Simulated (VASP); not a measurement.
# MgI2 in VASP: density of states with LDA

Aim: the density of states of MgI2 with LDA.

All numbers are computed with VASP 6.6.1; they aren't measurements. Logs are shortened: lines on timing, memory, paths and dates and some standing lists are left out, and cuts for length are marked.

### Step 1. The cell of the first run

The cell holds a slab with vacuum, 9 atoms: a = 4.140 Å, b = 4.140 Å, c = 32.200 Å, α = 90.00°, β = 90.00°, γ = 120.00°.

### Step 2. Density of states, LDA

File POSCAR:

```
MgI2
1.0
    4.1400000002      0.0000000000      0.0000000000
   -2.0700000001      3.5853451718      0.0000000000
    0.0000000000      0.0000000000     32.2000000000
I Mg
6 3
Direct
    0.3333333333      0.6666666667      0.7452138907
    0.6666666667      0.3333333333      0.6451819664
    0.3333333333      0.6666666667      0.5498430594
    0.6666666667      0.3333333333      0.4501569406
    0.3333333333      0.6666666667      0.3548180336
    0.6666666667      0.3333333333      0.2547861093
    0.0000000000      0.0000000000      0.6951619835
    0.0000000000      0.0000000000      0.5000000000
    0.0000000000      0.0000000000      0.3048380165
```

File INCAR.step1:

```
PREC = Accurate
ENCUT = 520
EDIFF = 1E-6
ISMEAR = -1
SIGMA = 0.02
LREAL = F
LASPH = T
NELM = 100
ALGO = Normal
ISIF = 2
LWAVE = F
LCHARG = T
GGA = CA
NBANDS = 34
```

File KPOINTS.step1:

```
regular mesh
0
Gamma
  6 6 1
```

File INCAR.step2:

```
PREC = Accurate
ENCUT = 520
EDIFF = 1E-6
ISMEAR = -5
SIGMA = 0.02
LREAL = F
LASPH = T
NELM = 100
ALGO = Normal
ISIF = 2
LWAVE = F
LCHARG = F
GGA = CA
LORBIT = 11
NBANDS = 34
NEDOS = 1001
ICHARG = 11
```

File KPOINTS.step2:

```
regular mesh
0
Gamma
  9 9 1
```

Potentials or basis: VASP PAW LDA potentials, release 64 (I, Mg).

Command:

```
$ cat potpaw_LDA.64/I/POTCAR potpaw_LDA.64/Mg/POTCAR > POTCAR
$ cp INCAR.step1 INCAR
$ cp KPOINTS.step1 KPOINTS
$ mpirun -np 1 vasp_std > vasp.out
$ cp INCAR.step2 INCAR
$ cp KPOINTS.step2 KPOINTS
$ mpirun -np 1 vasp_std > vasp.out
```

OUTCAR:

```text
PREC = Accurate
   ENCUT = 520
   EDIFF = 1E-6
   ISMEAR = -5
   LREAL = F
   LASPH = T
   NELM = 100
   ISIF = 2
   GGA = CA
   LORBIT = 11
   ICHARG = 11

 ion  position               nearest neighbor table
   1  0.333  0.667  0.745-   7 2.88   7 2.88   7 2.88
   2  0.667  0.333  0.645-   7 2.88   7 2.88   7 2.88
   3  0.333  0.667  0.550-   8 2.88   8 2.88   8 2.88
   4  0.667  0.333  0.450-   8 2.88   8 2.88   8 2.88
   5  0.333  0.667  0.355-   9 2.88   9 2.88   9 2.88
   6  0.667  0.333  0.255-   9 2.88   9 2.88   9 2.88
   7  0.000  0.000  0.695-   2 2.88   2 2.88   2 2.88   1 2.88   1 2.88   1 2.88
   8  0.000  0.000  0.500-   3 2.88   4 2.88   3 2.88   4 2.88   4 2.88   3 2.88
   9  0.000  0.000  0.305-   5 2.88   5 2.88   5 2.88   6 2.88   6 2.88   6 2.88

  LATTYP: Found a hexagonal cell.
 ALAT       =     4.1400000002
 C/A-ratio  =     7.7777777774

  Lattice vectors:

 A1 = (   4.1400000002,   0.0000000000,   0.0000000000)
 A2 = (  -2.0700000001,   3.5853451718,   0.0000000000)
 A3 = (   0.0000000000,   0.0000000000,  32.2000000000)

Analysis of symmetry for initial positions (statically):
=====================================================================
 Subroutine PRICEL returns:
 Original cell was already a primitive cell.

 Routine SETGRP: Setting up the symmetry group for a
 hexagonal supercell.

 Subroutine GETGRP returns: Found 12 space group operations
 (whereof 12 operations were pure point group operations)
 out of a pool of 24 trial point group operations.

The static configuration has the point symmetry D_3d.

Analysis of symmetry for dynamics (positions and initial velocities):
=====================================================================
 Subroutine PRICEL returns:
 Original cell was already a primitive cell.

 Routine SETGRP: Setting up the symmetry group for a
 hexagonal supercell.

 Subroutine GETGRP returns: Found 12 space group operations
 (whereof 12 operations were pure point group operations)
 out of a pool of 24 trial point group operations.

The dynamic configuration has the point symmetry D_3d.

 Subroutine INISYM returns: Found 12 space group operations
 (whereof 12 operations are pure point group operations),
 and found     1 'primitive' translations

----------------------------------------------------------------------------------------

                                     Primitive cell

  volume of cell :     477.9552

  direct lattice vectors                    reciprocal lattice vectors
     4.140000000  0.000000000  0.000000000     0.241545894  0.139456587  0.000000000
    -2.070000000  3.585345172  0.000000000     0.000000000  0.278913174  0.000000000
     0.000000000  0.000000000 32.200000000     0.000000000  0.000000000  0.031055901

  length of vectors
     4.140000000  4.140000000 32.200000000     0.278913174  0.278913174  0.031055901

  position of ions in fractional coordinates (direct lattice)
     0.333333333  0.666666667  0.745213891
     0.666666667  0.333333333  0.645181966
     0.333333333  0.666666667  0.549843059
     0.666666667  0.333333333  0.450156941
     0.333333333  0.666666667  0.354818034
     0.666666667  0.333333333  0.254786109
     0.000000000  0.000000000  0.695161984
     0.000000000  0.000000000  0.500000000
     0.000000000  0.000000000  0.304838016

  ion indices of the primitive-cell ions
   primitive index   ion index
                 1           1
                 2           2
                 3           3
                 4           4
                 5           5
                 6           6
                 7           7
                 8           8
                 9           9

----------------------------------------------------------------------------------------

 KPOINTS: regular mesh

Automatic generation of k-mesh.
 Grid dimensions read from file:
 generate k-points for:    9    9    1

 Generating k-lattice:

  Cartesian coordinates                     Fractional coordinates (reciprocal lattice)
     0.026838433  0.015495176  0.000000000     0.111111111  0.000000000  0.000000000
     0.000000000  0.030990353  0.000000000     0.000000000  0.111111111  0.000000000
     0.000000000  0.000000000  0.031055901     0.000000000  0.000000000  1.000000000

  Length of vectors
     0.030990353  0.030990353  0.031055901

  Shift w.r.t. Gamma in fractional coordinates (k-lattice)
     0.000000000  0.000000000  0.000000000

 TETIRR: Found     43 inequivalent tetrahedra from      486

 Subroutine IBZKPT returns following result:
 ===========================================

 Found     12 irreducible k-points:

 Following reciprocal coordinates:
            Coordinates               Weight
  0.000000  0.000000  0.000000      1.000000
  0.111111 -0.000000  0.000000      6.000000
  0.222222 -0.000000  0.000000      6.000000
  0.333333  0.000000  0.000000      6.000000
  0.444444 -0.000000  0.000000      6.000000
  0.111111  0.111111  0.000000      6.000000
  0.222222  0.111111  0.000000     12.000000
  0.333333  0.111111  0.000000     12.000000
  0.444444  0.111111  0.000000      6.000000
  0.222222  0.222222  0.000000      6.000000
  0.333333  0.222222  0.000000     12.000000
  0.333333  0.333333  0.000000      2.000000
   k-points           NKPTS =     12   k-points in BZ     NKDIM =     12   number of bands    NBANDS=     34
   number of dos      NEDOS =   1001   number of ions     NIONS =      9
   total plane-waves  NPLWV = 245760
   dimension x,y,z NGX =    32 NGY =   32 NGZ =  240
   dimension x,y,z NGXF=    64 NGYF=   64 NGZF=  480
   ions per type =               6   3
   NGX,Y,Z   is equivalent  to a cutoff of  12.85, 12.85, 12.39 a.u.
   NGXF,Y,Z  is equivalent  to a cutoff of  25.70, 25.70, 24.78 a.u.
 SYSTEM =  unknown system
   PREC   = accura    normal or accurate (medium, high low for compatibility)
   ISTART =      0    job   : 0-new  1-cont  2-samecut
   ICHARG =     11    charge: 1-file 2-atom 10-const
   ISPIN  =      1    spin polarized calculation?
   LNONCOLLINEAR =      F non collinear calculations
   LSORBIT =      F    spin-orbit coupling
   LASPH  =      T    aspherical Exc in radial PAW
   ENCUT  =  520.0 eV  38.22 Ry    6.18 a.u.   7.70  7.70 59.87*2*pi/ulx,y,z
   NELM   =    100;   NELMIN=  2; NELMDL=  0     # of ELM steps
   EDIFF  = 0.1E-05   stopping-criterion for ELM
   LREAL  =      F    real-space projection
   EDIFFG = 0.1E-04   stopping-criterion for IOM
   NSW    =      0    number of steps for IOM
   IBRION =     -1    ionic relax: 0-MD 1-quasi-New 2-CG
   NFREE  =      0    steps in history (QN), initial steepest desc. (CG)
   ISIF   =      2    stress and relaxation
   ISYM   =      2    0-nonsym 1-usesym 2-fastsym
   POTIM  = 0.5000    time-step for ionic-motion
   TEBEG  =    0.0;   TEEND  =   0.0 temperature during run
   PSTRESS=    0.0 pullay stress
   NELECT =      48.0000    total number of electrons
   NUPDOWN=      -1.0000    fix difference up-down
   EMIN   =  10.00;   EMAX   =-10.00  energy-range for DOS
   EFERMI =   0.00;   METHOD = LEGACY
   ISMEAR =    -5;   SIGMA  =   0.02  broadening in eV -4-tet -1-fermi 0-gaus
   EFERMI_NEDOS =   21; number of points for ismear=-14 and -15
   IALGO  =     38    algorithm
   IMIX   =      4    mixing-type and parameters
     AMIX     =   0.40;   BMIX     =  1.00
     AMIX_MAG =   1.60;   BMIX_MAG =  1.00
  volume/ion in A,a.u.               =      53.11       358.38
  Fermi-wavevector in a.u.,A,eV,Ry     =   0.760956  1.437998  7.878507  0.579054
  Thomas-Fermi vector in A             =   1.860089
   LORBIT       =     11    0 simple, 1 ext, 2 COOP (PROOUT), +10 PAW based schemes
   GGA     = CA    functional components
   LHFCALC =     F    Hartree Fock is set to
   AEXX    =    0.0000 exact exchange contribution
   IVDW    =     0    specifies the selected vdW correction
   LEPSILON=     F    determine dielectric tensor
   LRPA    =     F    only Hartree local field effects (RPA)
 non-spin polarized calculation
 Fermi weights with tetrahedron method with Bloechl corrections
  energy-cutoff  :      520.00
  volume of cell :      477.96
 maximum number of plane-waves:     12929
 NGX is ok and might be reduce to    32

 number of electron      48.0000003 magnetization

 Free energy of the ion-electron system (eV)
  ---------------------------------------------------
  ext. energy  EPLUGINS =         0.00000000
  ---------------------------------------------------
  free energy    TOTEN  =       -27.11093867 eV

  energy without entropy =      -27.11093867  energy(sigma->0) =      -27.11093867

 E-fermi :  -0.7274     XC(G=0):  -5.5985

 val. band max:       -0.7314402732   @ k =   0.1111  -0.0000   0.0000
 cond. band min:       2.5071181355   @ k =   0.4444  -0.0000   0.0000
 fundamental gap:      3.2385584087
 Fermi energy:        -0.7273773529

 k-point     1 :       0.0000    0.0000    0.0000
  band No.  band energies     occupation
      1     -13.2783      2.00000
      2     -13.1487      2.00000
      3     -13.0105      2.00000
      4     -12.6327      2.00000
      5     -12.4526      2.00000
      6     -12.3247      2.00000
[... 26 lines left out ...]
     33       5.3493      0.00000
     34       5.3822      0.00000

 k-point     2 :       0.1111   -0.0000    0.0000
  band No.  band energies     occupation
      1     -13.2084      2.00000
      2     -13.0824      2.00000
      3     -12.9483      2.00000
      4     -12.5877      2.00000
      5     -12.4155      2.00000
      6     -12.2946      2.00000
[... 26 lines left out ...]
     33       5.2788      0.00000
     34       5.5389      0.00000

 k-point     3 :       0.2222   -0.0000    0.0000
  band No.  band energies     occupation
      1     -13.0151      2.00000
      2     -12.9003      2.00000
      3     -12.7796      2.00000
      4     -12.4715      2.00000
      5     -12.3233      2.00000
      6     -12.2239      2.00000
[... 26 lines left out ...]
     33       5.4365      0.00000
     34       5.7612      0.00000

 k-point     4 :       0.3333    0.0000    0.0000
  band No.  band energies     occupation
      1     -12.7509      2.00000
      2     -12.6570      2.00000
      3     -12.5610      2.00000
      4     -12.3390      2.00000
      5     -12.2304      2.00000
      6     -12.1656      2.00000
[... 26 lines left out ...]
     33       5.5257      0.00000
     34       5.7141      0.00000

 k-point     5 :       0.4444   -0.0000    0.0000
  band No.  band energies     occupation
      1     -12.5205      2.00000
      2     -12.4535      2.00000
      3     -12.3874      2.00000
      4     -12.2642      2.00000
      5     -12.1985      2.00000
      6     -12.1705      2.00000
[... 177 lines left out ...]
 k-point    10 :       0.2222    0.2222    0.0000
  band No.  band energies     occupation
      1     -12.6169      2.00000
      2     -12.5365      2.00000
      3     -12.4571      2.00000
      4     -12.2817      2.00000
      5     -12.1956      2.00000
      6     -12.1502      2.00000
[... 26 lines left out ...]
     33       5.8373      0.00000
     34       5.9232      0.00000

 k-point    11 :       0.3333    0.2222    0.0000
  band No.  band energies     occupation
      1     -12.4112      2.00000
      2     -12.3605      2.00000
      3     -12.3153      2.00000
      4     -12.2329      2.00000
      5     -12.1863      2.00000
      6     -12.1755      2.00000
[... 26 lines left out ...]
     33       5.6948      0.00000
     34       6.0675      0.00000

 k-point    12 :       0.3333    0.3333    0.0000
  band No.  band energies     occupation
      1     -12.2724      2.00000
      2     -12.2724      2.00000
      3     -12.2647      2.00000
      4     -12.2647      2.00000
      5     -12.2054      2.00000
      6     -12.2054      2.00000
[... 26 lines left out ...]
     33       6.3872      0.00000
     34       6.3925      0.00000

------------------------ aborting loop because EDIFF is reached ----------------------------------------

  FORCE on cell =-STRESS in cart. coord.  units (eV):
  Direction    XX          YY          ZZ          XY          YZ          ZX
  --------------------------------------------------------------------------------------
  -------------------------------------------------------------------------------------
  Total       -1.0439107     -1.0439107      2.0972299      0.0000000      0.0000000      0.0000000
  in kB       -3.4993449     -3.4993449      7.0302285      0.0000000      0.0000000      0.0000000
  external PRESSURE =       0.0105129 kB  Pullay stress =       0.0000000 kB

 VOLUME and BASIS-vectors are now :
 -----------------------------------------------------------------------------
  energy-cutoff  :      520.00
  volume of cell :      477.96
      direct lattice vectors                 reciprocal lattice vectors
     4.140000000  0.000000000  0.000000000     0.241545894  0.139456587  0.000000000
    -2.070000000  3.585345172  0.000000000     0.000000000  0.278913174  0.000000000
     0.000000000  0.000000000 32.200000000     0.000000000  0.000000000  0.031055901

 POSITION                                       TOTAL-FORCE (eV/Angst)
 -----------------------------------------------------------------------------------
     -0.00000      2.39023     23.99589         0.000000      0.000000      0.092487
      2.07000      1.19512     20.77486        -0.000000     -0.000000      0.029096
     -0.00000      2.39023     17.70495         0.000000      0.000000     -0.002742
      2.07000      1.19512     14.49505        -0.000000      0.000000      0.002742
     -0.00000      2.39023     11.42514         0.000000      0.000000     -0.029096
      2.07000      1.19512      8.20411         0.000000     -0.000000     -0.092487
      0.00000      0.00000     22.38422        -0.000000      0.000000      0.031831
      0.00000      0.00000     16.10000        -0.000000      0.000000      0.000000
      0.00000      0.00000      9.81578        -0.000000     -0.000000     -0.031831
 -----------------------------------------------------------------------------------
    total drift:                               -0.000000      0.000000      0.000000

  FREE ENERGIE OF THE ION-ELECTRON SYSTEM (eV)
  ---------------------------------------------------
  free  energy   TOTEN  =       -27.1109386655 eV

  energy  without entropy=      -27.1109386655  energy(sigma->0) =      -27.11093867

 total charge

# of ion       s       p       d       tot
------------------------------------------
    1        1.509   2.829   0.013   4.351
    2        1.512   2.825   0.016   4.352
    3        1.512   2.825   0.016   4.353
    4        1.512   2.825   0.016   4.353
    5        1.512   2.825   0.016   4.352
    6        1.509   2.829   0.013   4.351
    7        0.149   0.125   0.031   0.305
    8        0.149   0.126   0.032   0.307
    9        0.149   0.125   0.031   0.305
--------------------------------------------------
tot          9.512  17.334   0.185  27.031
```

Run time: 3.2 min. Hardware: 1 thread of AMD EPYC 9R45 (Zen 5), shared host; peak memory 0.41 GiB.

Results:

- Valence electrons inside the program's atomic spheres: I 4.35; Mg 0.30, 0.31

Levels at points of the mesh, in eV from the valence-band top:
| k point | band 20 | band 21 | band 22 | band 23 | band 24 | band 25 | band 26 | band 27 | band 28 | band 29 |
| --- | --- | --- | --- | --- | --- | --- | --- | --- | --- | --- |
| (0.00, 0.00, 0.00) | -0.35 | -0.35 | -0.30 | -0.30 | -0.02 | 3.53 | 3.88 | 4.29 | 4.30 | 4.42 |

Caveat: spin-orbit coupling is left out, which moves the levels of the heavy elements.
